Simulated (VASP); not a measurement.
# CaC2 (R-3m) in VASP: a series of runs

Runs on CaC2. Level: PBEsol. Tasks: single point, relaxation of cell and atoms.

Program: VASP 6.6.1. These are calculated values, not measurements. Logs are shortened: lines on timing, memory, paths and dates and some standing lists are left out, and cuts for length are marked.

**1. The cell of the first run**

The structure is trigonal, space group R-3m (No. 166). Conventional cell: a = 3.824 Å, b = 3.824 Å, c = 11.685 Å, α = 90.00°, β = 90.00°, γ = 120.00°. Ca (site symmetry -3m) has 12 C at 2.57 to 3.39 Å within 3.4 Å. C (site symmetry 3m) has 1 C at 1.25 Å within 1.7 Å.

**2. Single point, PBEsol**

Contents of INCAR:

```
PREC = Accurate
ENCUT = 520
EDIFF = 1E-6
ISMEAR = 0
SIGMA = 0.01
LREAL = False
LASPH = True
NELM = 100
ALGO = Normal
ISIF = 2
LWAVE = False
LCHARG = False
GGA = PS
NBANDS = 16
```

Contents of KPOINTS:

```
regular mesh
0
Gamma
  9 9 9
```

Contents of POSCAR:

```
CaC2
1.0
    1.9120563044      1.1039262220      3.8949386446
   -1.9120563044      1.1039262220      3.8949386446
    0.0000000000     -2.2078524441      3.8949386446
Ca C
1 2
Direct
    0.0000000000      0.0000000000      0.0000000000
    0.5536105336      0.5536105336      0.5536105336
    0.4463894664      0.4463894664      0.4463894664
```

Potentials or basis: VASP PAW PBE potentials, release 64 (Ca_sv, C).

Run with:

```
$ cat potpaw_PBE.64/Ca_sv/POTCAR potpaw_PBE.64/C/POTCAR > POTCAR
$ mpirun -np 1 vasp_std > vasp.out
```

OUTCAR:

```text
PREC = Accurate
   ENCUT = 520
   EDIFF = 1E-6
   ISMEAR = 0
   LREAL = False
   LASPH = True
   NELM = 100
   ISIF = 2
   GGA = PS

 ion  position               nearest neighbor table
   1  0.000  0.000  0.000-   2 2.57   3 2.57   2 2.57   2 2.57   3 2.57   3 2.57
   2  0.554  0.554  0.554-   3 1.25   1 2.57   1 2.57   1 2.57
   3  0.446  0.446  0.446-   2 1.25   1 2.57   1 2.57   1 2.57

  LATTYP: Found a trigonal (rhomboedric) cell.
 ALAT       =     4.4771820892
 COS(alpha) =     0.6352277149

  Lattice vectors:

 A1 = (   1.9120563044,   1.1039262220,   3.8949386446)
 A2 = (  -1.9120563044,   1.1039262220,   3.8949386446)
 A3 = (   0.0000000000,  -2.2078524441,   3.8949386446)

Analysis of symmetry for initial positions (statically):
=====================================================================
 Subroutine PRICEL returns:
 Original cell was already a primitive cell.

 Routine SETGRP: Setting up the symmetry group for a
 trigonal (rhombohedral) supercell.

 Subroutine GETGRP returns: Found 12 space group operations
 (whereof 12 operations were pure point group operations)
 out of a pool of 12 trial point group operations.

The static configuration has the point symmetry D_3d.

Analysis of symmetry for dynamics (positions and initial velocities):
=====================================================================
 Subroutine PRICEL returns:
 Original cell was already a primitive cell.

 Routine SETGRP: Setting up the symmetry group for a
 trigonal (rhombohedral) supercell.

 Subroutine GETGRP returns: Found 12 space group operations
 (whereof 12 operations were pure point group operations)
 out of a pool of 12 trial point group operations.

The dynamic configuration has the point symmetry D_3d.

 Subroutine INISYM returns: Found 12 space group operations
 (whereof 12 operations are pure point group operations),
 and found     1 'primitive' translations

----------------------------------------------------------------------------------------

                                     Primitive cell

  volume of cell :      49.3279

  direct lattice vectors                    reciprocal lattice vectors
     1.912056304  1.103926222  3.894938645     0.261498576  0.150976273  0.085581151
    -1.912056304  1.103926222  3.894938645    -0.261498576  0.150976273  0.085581151
     0.000000000 -2.207852444  3.894938645     0.000000000 -0.301952546  0.085581151

  length of vectors
     4.477182089  4.477182089  4.477182089     0.313846258  0.313846258  0.313846258

  position of ions in fractional coordinates (direct lattice)
     0.000000000  0.000000000  0.000000000
     0.553610534  0.553610534  0.553610534
     0.446389466  0.446389466  0.446389466

  ion indices of the primitive-cell ions
   primitive index   ion index
                 1           1
                 2           2
                 3           3

----------------------------------------------------------------------------------------

 KPOINTS: regular mesh

Automatic generation of k-mesh.
 Grid dimensions read from file:
 generate k-points for:    9    9    9

 Generating k-lattice:

  Cartesian coordinates                     Fractional coordinates (reciprocal lattice)
     0.029055397  0.016775141  0.009509017     0.111111111 -0.000000000  0.000000000
    -0.029055397  0.016775141  0.009509017    -0.000000000  0.111111111  0.000000000
     0.000000000 -0.033550283  0.009509017     0.000000000  0.000000000  0.111111111

  Length of vectors
     0.034871806  0.034871806  0.034871806

  Shift w.r.t. Gamma in fractional coordinates (k-lattice)
     0.000000000  0.000000000  0.000000000

 Subroutine IBZKPT returns following result:
 ===========================================

 Found     85 irreducible k-points:

 Following reciprocal coordinates:
            Coordinates               Weight
  0.000000  0.000000  0.000000      1.000000
  0.111111 -0.000000  0.000000      6.000000
  0.222222 -0.000000  0.000000      6.000000
  0.333333 -0.000000  0.000000      6.000000
  0.444444 -0.000000  0.000000      6.000000
  0.111111  0.111111  0.000000      6.000000
[... 16 lines left out ...]
 -0.333333  0.333333  0.000000      6.000000
  0.444444  0.444444  0.000000      6.000000
 [... further k-points ...]
   k-points           NKPTS =     85   k-points in BZ     NKDIM =     85   number of bands    NBANDS=     16
   number of dos      NEDOS =    301   number of ions     NIONS =      3
   total plane-waves  NPLWV =  46656
   dimension x,y,z NGX =    36 NGY =   36 NGZ =   36
   dimension x,y,z NGXF=    72 NGYF=   72 NGZF=   72
   ions per type =               1   2
   NGX,Y,Z   is equivalent  to a cutoff of  13.37, 13.37, 13.37 a.u.
   NGXF,Y,Z  is equivalent  to a cutoff of  26.73, 26.73, 26.73 a.u.
 SYSTEM =  unknown system
   PREC   = accura    normal or accurate (medium, high low for compatibility)
   ISTART =      0    job   : 0-new  1-cont  2-samecut
   ICHARG =      2    charge: 1-file 2-atom 10-const
   ISPIN  =      1    spin polarized calculation?
   LNONCOLLINEAR =      F non collinear calculations
   LSORBIT =      F    spin-orbit coupling
   LASPH  =      T    aspherical Exc in radial PAW
   ENCUT  =  520.0 eV  38.22 Ry    6.18 a.u.   8.32  8.32  8.32*2*pi/ulx,y,z
   NELM   =    100;   NELMIN=  2; NELMDL= -5     # of ELM steps
   EDIFF  = 0.1E-05   stopping-criterion for ELM
   LREAL  =      F    real-space projection
   EDIFFG = 0.1E-04   stopping-criterion for IOM
   NSW    =      0    number of steps for IOM
   IBRION =     -1    ionic relax: 0-MD 1-quasi-New 2-CG
   NFREE  =      0    steps in history (QN), initial steepest desc. (CG)
   ISIF   =      2    stress and relaxation
   ISYM   =      2    0-nonsym 1-usesym 2-fastsym
   POTIM  = 0.5000    time-step for ionic-motion
   TEBEG  =    0.0;   TEEND  =   0.0 temperature during run
   PSTRESS=    0.0 pullay stress
   NELECT =      18.0000    total number of electrons
   NUPDOWN=      -1.0000    fix difference up-down
   EMIN   =  10.00;   EMAX   =-10.00  energy-range for DOS
   EFERMI =   0.00;   METHOD = LEGACY
   ISMEAR =     0;   SIGMA  =   0.01  broadening in eV -4-tet -1-fermi 0-gaus
   EFERMI_NEDOS =   21; number of points for ismear=-14 and -15
   IALGO  =     38    algorithm
   IMIX   =      4    mixing-type and parameters
     AMIX     =   0.40;   BMIX     =  1.00
     AMIX_MAG =   1.60;   BMIX_MAG =  1.00
  volume/ion in A,a.u.               =      16.44       110.96
  Fermi-wavevector in a.u.,A,eV,Ry     =   1.169862  2.210719 18.620636  1.368578
  Thomas-Fermi vector in A             =   2.306329
   LORBIT       =      0    0 simple, 1 ext, 2 COOP (PROOUT), +10 PAW based schemes
   GGA     = PS    functional components
   LHFCALC =     F    Hartree Fock is set to
   AEXX    =    0.0000 exact exchange contribution
   IVDW    =     0    specifies the selected vdW correction
   LEPSILON=     F    determine dielectric tensor
   LRPA    =     F    only Hartree local field effects (RPA)
 non-spin polarized calculation
 Gauss-broadening in eV      SIGMA  =   0.01
  energy-cutoff  :      520.00
  volume of cell :       49.33
 maximum number of plane-waves:      1345
 NGX is ok and might be reduce to    36
   NGX = 17   NGY = 17   NGZ = 17

 number of electron      18.0000000 magnetization

 Free energy of the ion-electron system (eV)
  ---------------------------------------------------
  ext. energy  EPLUGINS =         0.00000000
  ---------------------------------------------------
  free energy    TOTEN  =       -21.04869433 eV

  energy without entropy =      -21.04869433  energy(sigma->0) =      -21.04869433

 E-fermi :   1.2944     XC(G=0):  -9.4032

 val. band max:        1.1843772061   @ k =   0.4444   0.4444   0.4444
 cond. band min:       3.8089876943   @ k =   0.4444   0.4444   0.0000
 fundamental gap:      2.6246104882
 Fermi energy:         1.2943682891

 k-point     1 :       0.0000    0.0000    0.0000
  band No.  band energies     occupation
      1     -37.5507      2.00000
      2     -18.7180      2.00000
      3     -18.5658      2.00000
      4     -18.5658      2.00000
      5     -11.4413      2.00000
      6      -1.7046      2.00000
[... 8 lines left out ...]
     15      10.0732      0.00000
     16      11.3936      0.00000

 k-point     2 :       0.1111   -0.0000    0.0000
  band No.  band energies     occupation
      1     -37.5488      2.00000
      2     -18.7163      2.00000
      3     -18.5910      2.00000
      4     -18.5702      2.00000
      5     -11.3904      2.00000
      6      -1.9759      2.00000
[... 8 lines left out ...]
     15      10.0542      0.00000
     16      11.3701      0.00000

 k-point     3 :       0.2222   -0.0000    0.0000
  band No.  band energies     occupation
      1     -37.5440      2.00000
      2     -18.7135      2.00000
      3     -18.6521      2.00000
      4     -18.5813      2.00000
      5     -11.2603      2.00000
      6      -2.3178      2.00000
[... 8 lines left out ...]
     15       9.9155      0.00000
     16      10.7515      0.00000

 k-point     4 :       0.3333   -0.0000    0.0000
  band No.  band energies     occupation
      1     -37.5385      2.00000
      2     -18.7346      2.00000
      3     -18.6954      2.00000
      4     -18.5938      2.00000
      5     -11.1102      2.00000
      6      -2.6213      2.00000
[... 8 lines left out ...]
     15       9.4483      0.00000
     16       9.8090      0.00000

 k-point     5 :       0.4444   -0.0000    0.0000
  band No.  band energies     occupation
      1     -37.5349      2.00000
      2     -18.7750      2.00000
      3     -18.6961      2.00000
      4     -18.6019      2.00000
      5     -11.0107      2.00000
      6      -2.8013      2.00000
[... 8 lines left out ...]
     15       9.1197      0.00000
     16       9.3889      0.00000

 k-point     6 :       0.1111    0.1111    0.0000
  band No.  band energies     occupation
      1     -37.5487      2.00000
      2     -18.7193      2.00000
      3     -18.5898      2.00000
      4     -18.5713      2.00000
      5     -11.3814      2.00000
      6      -2.2309      2.00000
[... 8 lines left out ...]
     15       9.9582      0.00000
     16      11.1917      0.00000

 k-point     7 :       0.2222    0.1111    0.0000
  band No.  band energies     occupation
      1     -37.5453      2.00000
      2     -18.7188      2.00000
      3     -18.6307      2.00000
      4     -18.5811      2.00000
      5     -11.2890      2.00000
      6      -2.4753      2.00000
[... 8 lines left out ...]
     15       9.8597      0.00000
     16      10.5999      0.00000

 k-point     8 :       0.3333    0.1111   -0.0000
  band No.  band energies     occupation
      1     -37.5401      2.00000
      2     -18.7213      2.00000
      3     -18.6847      2.00000
      4     -18.5971      2.00000
      5     -11.1554      2.00000
      6      -2.6722      2.00000
[... 8 lines left out ...]
     15       9.5787      0.00000
     16       9.7826      0.00000

 k-point     9 :       0.4444    0.1111    0.0000
  band No.  band energies     occupation
      1     -37.5356      2.00000
      2     -18.7535      2.00000
      3     -18.6985      2.00000
      4     -18.6118      2.00000
      5     -11.0425      2.00000
      6      -2.7777      2.00000
[... 8 lines left out ...]
     15       9.1262      0.00000
     16       9.4795      0.00000
[... 172 lines left out ...]
 k-point    19 :      -0.2222    0.2222    0.0000
  band No.  band energies     occupation
      1     -37.5362      2.00000
      2     -18.7243      2.00000
      3     -18.7018      2.00000
      4     -18.6263      2.00000
      5     -11.0891      2.00000
      6      -2.3544      2.00000
[... 8 lines left out ...]
     15       9.7148      0.00000
     16      10.0217      0.00000

 k-point    20 :       0.3333    0.3333    0.0000
  band No.  band energies     occupation
      1     -37.5379      2.00000
      2     -18.7240      2.00000
      3     -18.7059      2.00000
      4     -18.6011      2.00000
      5     -11.1581      2.00000
      6      -2.6847      2.00000
[... 8 lines left out ...]
     15       9.5840      0.00000
     16      10.3053      0.00000

 k-point    21 :       0.4444    0.3333    0.0000
  band No.  band energies     occupation
      1     -37.5351      2.00000
      2     -18.7327      2.00000
      3     -18.7136      2.00000
      4     -18.6205      2.00000
      5     -11.1161      2.00000
      6      -2.6289      2.00000
[... 8 lines left out ...]
     15       9.7177      0.00000
     16      10.4476      0.00000

 k-point    22 :      -0.4444    0.3333   -0.0000
  band No.  band energies     occupation
      1     -37.5328      2.00000
      2     -18.7290      2.00000
      3     -18.7071      2.00000
      4     -18.6609      2.00000
      5     -11.0664      2.00000
      6      -2.5650      2.00000
[... 8 lines left out ...]
     15       9.8177      0.00000
     16      10.4358      0.00000

 k-point    23 :      -0.3333    0.3333    0.0000
  band No.  band energies     occupation
      1     -37.5321      2.00000
      2     -18.7099      2.00000
      3     -18.7082      2.00000
      4     -18.6888      2.00000
      5     -11.0312      2.00000
      6      -2.5255      2.00000
[... 8 lines left out ...]
     15       9.8441      0.00000
     16      10.0915      0.00000

 k-point    24 :       0.4444    0.4444    0.0000
  band No.  band energies     occupation
      1     -37.5341      2.00000
      2     -18.7484      2.00000
      3     -18.7177      2.00000
      4     -18.6115      2.00000
      5     -11.1244      2.00000
      6      -2.5645      2.00000
[... 8 lines left out ...]
     15       9.9432      0.00000
     16      10.6222      0.00000

 [... further k-points ...]

------------------------ aborting loop because EDIFF is reached ----------------------------------------

  FORCE on cell =-STRESS in cart. coord.  units (eV):
  Direction    XX          YY          ZZ          XY          YZ          ZX
  --------------------------------------------------------------------------------------
  -------------------------------------------------------------------------------------
  Total        0.0618108      0.0618108      0.2322812      0.0000000     -0.0000000      0.0000000
  in kB        2.0076245      2.0076245      7.5445285      0.0000000     -0.0000000      0.0000000
  external PRESSURE =       3.8532592 kB  Pullay stress =       0.0000000 kB

 VOLUME and BASIS-vectors are now :
 -----------------------------------------------------------------------------
  energy-cutoff  :      520.00
  volume of cell :       49.33
      direct lattice vectors                 reciprocal lattice vectors
     1.912056304  1.103926222  3.894938645     0.261498576  0.150976273  0.085581151
    -1.912056304  1.103926222  3.894938645    -0.261498576  0.150976273  0.085581151
     0.000000000 -2.207852444  3.894938645     0.000000000 -0.301952546  0.085581151

 POSITION                                       TOTAL-FORCE (eV/Angst)
 -----------------------------------------------------------------------------------
      0.00000      0.00000      0.00000         0.000000      0.000000     -0.000000
      0.00000     -0.00000      6.46884        -0.000000     -0.000000      0.128969
      0.00000     -0.00000      5.21598        -0.000000      0.000000     -0.128969
 -----------------------------------------------------------------------------------
    total drift:                               -0.000000     -0.000000      0.000000

  FREE ENERGIE OF THE ION-ELECTRON SYSTEM (eV)
  ---------------------------------------------------
  free  energy   TOTEN  =       -21.0486943307 eV

  energy  without entropy=      -21.0486943307  energy(sigma->0) =      -21.04869433
```

It took 40 s on 1 thread of Intel Xeon 6975P-C (Granite Rapids), shared host; peak memory 0.23 GiB.

What came out:

| Property | Result |
| --- | --- |
| Free energy | -21.0487 eV |
| Pressure | 0.4 GPa |
| Largest force | 0.129 eV/Å |
| Band gap on the k mesh | 2.62 eV (least direct gap 3.83 eV) |

Forces in eV/Å, atoms in the order of the input:
```
Ca   0.000  0.000  0.000
C    0.000  0.000  0.129
C    0.000  0.000 -0.129
```

Stress tensor (GPa, compression positive):
```
0.20 0.00 0.00
0.00 0.20 0.00
0.00 0.00 0.75
```

Levels at points of the mesh, in eV from the valence-band top:
```
           k point  band 5  band 6  band 7  band 8  band 9  band 10  band 11  band 12  band 13  band 14
(0.00, 0.00, 0.00)  -12.63   -2.89   -2.80   -0.82   -0.82     3.02     3.02     4.29     5.64     5.64
```

Caveat: the PAW data sets were made with another functional, which shifts forces and pressure a little; an odd mesh through Γ misses points on the zone boundary, where band edges can lie.

**3. Relaxation of cell and atoms, PBEsol**

Contents of INCAR:

```
SYSTEM = CaC2
  PREC = Accurate
  ENCUT = 600
  EDIFF = 1E-6
  ISMEAR = 0
  SIGMA = 0.01
  LREAL = .FALSE.
  LASPH = .TRUE.
  NELM = 100
  ALGO = Normal
  ISIF = 3
  LWAVE = .FALSE.
  LCHARG = .FALSE.
  GGA = PS
  IBRION = 2
  NSW = 80
  EDIFFG = -0.001
```

Contents of KPOINTS:

```
Automatic mesh
0
G
  9 9 9
  0 0 0
```

POSCAR is that of step 2.

Potentials or basis: VASP PAW PBE potentials, release 64 (Ca_sv, C).

Run with:

```
$ cat potpaw_PBE.64/Ca_sv/POTCAR potpaw_PBE.64/C/POTCAR > POTCAR
$ mpirun -np 1 vasp_std > vasp.out
```

Run time: 3.8 min. Hardware: 1 thread of Intel Xeon 6975P-C (Granite Rapids), shared host; peak memory 0.24 GiB.

It converged, with:

```yaml
Free_energy: -21.0510 eV
Relaxed_volume: 16.49 Å³/atom
Relaxed_cell: a = 4.481 Å, b = 4.481 Å, c = 4.481 Å, α = 50.56°, β = 50.56°, γ = 50.56°
Space_group_after_relaxing_to_0.1_Å: R-3m (No. 166)
Energy_gained_by_relaxing: 0.1 meV/atom
Ionic_steps: 30
Pressure_after_relaxing: 0.0 GPa
Band_gap_on_the_k_mesh: 2.62 eV (least direct gap 3.82 eV)
```

The path:
| step | energy change (eV) | largest force (eV/Å) | pressure (GPa) | volume (Å³) |
| --- | --- | --- | --- | --- |
| 1 | 0.0000 | 0.1230 | 0.31 | 49.33 |
| 2 | 0.0077 | 1.0826 | -1.37 | 49.56 |
| 3 | -0.0001 | 0.0125 | 0.11 | 49.35 |
| 4 | -0.0001 | 0.0105 | 0.12 | 49.35 |
| 5 | -0.0002 | 0.0007 | 0.05 | 49.43 |
| 6 | -0.0002 | 0.0077 | 0.00 | 49.48 |
| 7 | -0.0002 | 0.0058 | 0.00 | 49.47 |
| 8 | -0.0002 | 0.0030 | 0.01 | 49.45 |
| 9 | -0.0002 | 0.0048 | 0.00 | 49.46 |
| 10 | -0.0002 | 0.0048 | 0.00 | 49.46 |
| 11 | -0.0002 | 0.0045 | 0.00 | 49.45 |
| 12 | -0.0002 | 0.0296 | -0.02 | 49.45 |
| 13 | -0.0002 | 0.0004 | 0.01 | 49.45 |
| 14 | -0.0002 | 0.0001 | 0.01 | 49.45 |
| 15 | -0.0002 | 0.0012 | 0.01 | 49.45 |
| 16 | -0.0002 | 0.0009 | 0.01 | 49.45 |
| 17 | -0.0002 | 0.0120 | 0.01 | 49.46 |
| 18 | -0.0002 | 0.0031 | -0.01 | 49.45 |
| 19 | -0.0002 | 0.0004 | 0.01 | 49.45 |
| 20 | -0.0002 | 0.0012 | 0.01 | 49.45 |
| 21 | -0.0002 | 0.0021 | 0.01 | 49.45 |
| 22 | -0.0002 | 0.0036 | 0.02 | 49.46 |
| 23 | -0.0002 | 0.0038 | -0.02 | 49.47 |
| 24 | -0.0002 | 0.0029 | -0.02 | 49.46 |
| 25 | -0.0002 | 0.0024 | -0.02 | 49.46 |
| 26 | -0.0002 | 0.0025 | -0.01 | 49.46 |
| 27 | -0.0002 | 0.0026 | 0.00 | 49.46 |
| 28 | -0.0002 | 0.0028 | 0.01 | 49.46 |
| 29 | -0.0002 | 0.0023 | 0.00 | 49.46 |
| 30 | -0.0002 | 0.0001 | 0.00 | 49.46 |

Final structure:
```
Ca C
1.0
     1.91375    1.10490    3.89828
    -1.91375    1.10490    3.89828
     0.00000   -2.20981    3.89828
Ca C
1 2
Direct
  0.00000 0.00000 0.00000
  0.55364 0.55364 0.55364
  0.44636 0.44636 0.44636
```

Levels at points of the mesh, in eV from the valence-band top:
| k point | band 5 | band 6 | band 7 | band 8 | band 9 | band 10 | band 11 | band 12 | band 13 |
| --- | --- | --- | --- | --- | --- | --- | --- | --- | --- |
| (0.00, 0.00, 0.00) | -12.61 | -2.88 | -2.81 | -0.81 | -0.81 | 3.02 | 3.02 | 4.29 | 5.63 |

Caveat: the PAW data sets were made with another functional, which shifts forces and pressure a little; an odd mesh through Γ misses points on the zone boundary, where band edges can lie.

(Continued in part 2 of 2.)
